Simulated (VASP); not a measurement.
# K2NaAsF6 (I4/m) in VASP: further runs, part 2 of 2

VASP 6.6.1.

### Step 3. Single point, PBEsol (atoms displaced along a vibrational mode)

The input, INCAR:

```
PREC = Accurate ; ENCUT = 520
EDIFF = 1E-7 ; ISMEAR = 0
SIGMA = 0.05 ; LREAL = F
LASPH = T ; NELM = 60
ALGO = Normal ; ISIF = 2
LWAVE = F ; LCHARG = T
GGA = PS ; LELF = T
LVHAR = T ; NBANDS = 47
```

The input, KPOINTS:

```
regular mesh
0
Gamma
  6 6 6
```

The input, POSCAR:

```
K2NaAsF6
1.0
    0.0000000000      4.2682902665      4.2682902665
    4.2682902665      0.0000000000      4.2682902665
    4.2682902665      4.2682902665      0.0000000000
K Na As F
2 1 1 6
Direct
    0.2500000000      0.2500000000      0.2500000000
    0.7500000000      0.7500000000      0.7500000000
    0.5000000000      0.5000000000      0.5000000000
    0.0000000000      0.0000000000      0.0000000000
    0.2393469686      0.2393469686      0.7606530314
    0.2583826937      0.7416173063      0.7796887565
    0.7606530314      0.7606530314      0.2393469686
    0.2203112435      0.7796887565      0.2583826937
    0.7796887565      0.2203112435      0.7416173063
    0.7416173063      0.2583826937      0.2203112435
```

Potentials or basis: VASP PAW PBE potentials, release 64 (K_sv, Na_pv, As, F).

Started as:

```
$ cat potpaw_PBE.64/K_sv/POTCAR potpaw_PBE.64/Na_pv/POTCAR potpaw_PBE.64/As/POTCAR potpaw_PBE.64/F/POTCAR > POTCAR
$ mpirun -np 1 vasp_std > vasp.out
```

OUTCAR:

```text
PREC = Accurate
   ENCUT = 520
   EDIFF = 1E-7
   ISMEAR = 0
   LREAL = F
   LASPH = T
   NELM = 60
   ISIF = 2
   GGA = PS

 ion  position               nearest neighbor table
   1  0.250  0.250  0.250-
   2  0.750  0.750  0.750-
   3  0.500  0.500  0.500-   5 2.23   7 2.23   6 2.23   8 2.23   9 2.23  10 2.23
   4  0.000  0.000  0.000-   5 2.04   7 2.04   6 2.05   8 2.05   9 2.05  10 2.05
   5  0.239  0.239  0.761-   4 2.04   3 2.23
   6  0.258  0.742  0.780-   4 2.05   3 2.23
   7  0.761  0.761  0.239-   4 2.04   3 2.23
   8  0.220  0.780  0.258-   4 2.05   3 2.23
   9  0.780  0.220  0.742-   4 2.05   3 2.23
  10  0.742  0.258  0.220-   4 2.05   3 2.23

  LATTYP: Found a face centered cubic cell.
 ALAT       =     8.5365805330

  Lattice vectors:

 A1 = (   0.0000000000,   4.2682902665,   4.2682902665)
 A2 = (   4.2682902665,   0.0000000000,   4.2682902665)
 A3 = (   4.2682902665,   4.2682902665,   0.0000000000)

Analysis of symmetry for initial positions (statically):
[... 198 lines left out ...]
  band No.  band energies     occupation
      1     -28.2863      2.00000
      2     -28.2641      2.00000
      3     -22.3678      2.00000
      4     -21.9985      2.00000
      5     -21.9689      2.00000
      6     -21.9689      2.00000
[... 1189 lines left out ...]
     46       9.3653      0.00000
     47       9.5257      0.00000

 [... further k-points ...]

------------------------ aborting loop because EDIFF is reached ----------------------------------------

  FORCE on cell =-STRESS in cart. coord.  units (eV):
  Direction    XX          YY          ZZ          XY          YZ          ZX
  --------------------------------------------------------------------------------------
  -------------------------------------------------------------------------------------
  Total       -0.3340316     -0.3340316     -0.1172792      0.0000000      0.0000000      0.0000000
  in kB       -3.4411718     -3.4411718     -1.2082029      0.0000002      0.0000000      0.0000000
  external PRESSURE =      -2.6968489 kB  Pullay stress =       0.0000000 kB

 VOLUME and BASIS-vectors are now :
 -----------------------------------------------------------------------------
  energy-cutoff  :      520.00
  volume of cell :      155.52
      direct lattice vectors                 reciprocal lattice vectors
     0.000000000  4.268290267  4.268290267    -0.117142923  0.117142923  0.117142923
     4.268290267  0.000000000  4.268290267     0.117142923 -0.117142923  0.117142923
     4.268290267  4.268290267  0.000000000     0.117142923  0.117142923 -0.117142923

 POSITION                                       TOTAL-FORCE (eV/Angst)
 -----------------------------------------------------------------------------------
      2.13415      2.13415      2.13415        -0.000000     -0.000000      0.000000
      6.40244      6.40244      6.40244        -0.000000     -0.000000      0.000000
      4.26829      4.26829      4.26829         0.000000     -0.000000      0.000000
      0.00000      0.00000      0.00000         0.000000     -0.000000      0.000000
      4.26829      4.26829      2.04320         0.000000     -0.000000     -0.015154
      6.49338      4.43079      4.26829         0.045407      0.052272      0.000000
      4.26829      4.26829      6.49338         0.000000     -0.000000      0.015154
      4.43079      2.04320      4.26829         0.052272     -0.045407      0.000000
      4.10579      6.49338      4.26829        -0.052272      0.045407      0.000000
      2.04320      4.10579      4.26829        -0.045407     -0.052272      0.000000
 -----------------------------------------------------------------------------------
    total drift:                               -0.000000     -0.000000     -0.000000

  FREE ENERGIE OF THE ION-ELECTRON SYSTEM (eV)
  ---------------------------------------------------
  free  energy   TOTEN  =       -45.8113946831 eV

  energy  without entropy=      -45.8113946831  energy(sigma->0) =      -45.81139468
```

OSZICAR:

```text
N       E                     dE             d eps       ncg     rms          rms(c)
DAV:   1     0.701775024655E+03    0.70178E+03   -0.37718E+04  3384   0.156E+03
DAV:   2     0.215485416868E+02   -0.68023E+03   -0.65196E+03  3758   0.429E+02
DAV:   3    -0.464794316389E+02   -0.68028E+02   -0.67518E+02  3828   0.141E+02
DAV:   4    -0.502834661980E+02   -0.38040E+01   -0.37904E+01  5272   0.262E+01
DAV:   5    -0.503607246901E+02   -0.77258E-01   -0.77189E-01  4928   0.362E+00    0.128E+01
DAV:   6    -0.458900128133E+02    0.44707E+01   -0.15700E+01  4541   0.206E+01    0.609E+00
DAV:   7    -0.458406957399E+02    0.49317E-01   -0.10342E+00  4193   0.472E+00    0.434E+00
DAV:   8    -0.458142342986E+02    0.26461E-01   -0.25113E-01  4561   0.308E+00    0.617E-01
DAV:   9    -0.458106139622E+02    0.36203E-02   -0.44830E-02  4784   0.125E+00    0.264E-01
DAV:  10    -0.458111112172E+02   -0.49725E-03   -0.37739E-03  4687   0.341E-01    0.116E-01
DAV:  11    -0.458113657056E+02   -0.25449E-03   -0.75705E-04  4416   0.164E-01    0.596E-02
DAV:  12    -0.458113947235E+02   -0.29018E-04   -0.57662E-05  4947   0.468E-02    0.188E-02
DAV:  13    -0.458113946020E+02    0.12149E-06   -0.99524E-06  4400   0.181E-02    0.623E-03
DAV:  14    -0.458113947782E+02   -0.17623E-06   -0.11092E-06  4467   0.506E-03    0.221E-03
DAV:  15    -0.458113946831E+02    0.95062E-07   -0.49021E-08  3008   0.171E-03
   1 F= -.45811395E+02 E0= -.45811395E+02  d E =-.477321E-17
```

stdout:

```text
POSCAR found type information on POSCAR K NaAsF
 POSCAR found :  4 types and      10 ions
 scaLAPACK will be used
 -----------------------------------------------------------------------------
|                                                                             |
|                                                                             |
|     You enforced a specific xc type in the INCAR file but a different       |
|     I HOPE YOU KNOW WHAT YOU ARE DOING!                                     |
|                                                                             |
 -----------------------------------------------------------------------------

 LDA part: xc-table for (Slater+PW92), standard interpolation
 POSCAR, INCAR and KPOINTS ok, starting setup
 FFT: planning ... GRIDC
 FFT: planning ... GRID_SOFT
 FFT: planning ... GRID
 WAVECAR not read
 entering main loop
```

It took 8.6 min on 1 thread of Oxide Virtual Turin-like, shared host; peak memory 0.43 GiB.

What came out:

| Item | Value |
| --- | --- |
| Free energy | -45.8114 eV |
| Pressure | -0.3 GPa |
| Largest force | 0.069 eV/Å |
| Band gap on the k mesh | 4.47 eV (least direct gap 4.56 eV) |

Forces in eV/Å, atoms in the order of the input:
```
K    0.000  0.000  0.000
K    0.000  0.000  0.000
Na   0.000  0.000  0.000
As   0.000  0.000  0.000
F    0.000  0.000 -0.015
F    0.045  0.052  0.000
F    0.000  0.000  0.015
F    0.052 -0.045  0.000
F   -0.052  0.045  0.000
F   -0.045 -0.052  0.000
```

Caveat: the cell differs from its parent crystal (atoms displaced along a vibrational mode); the PAW data sets were made with another functional, which shifts forces and pressure a little. A k mesh can miss the band edges.
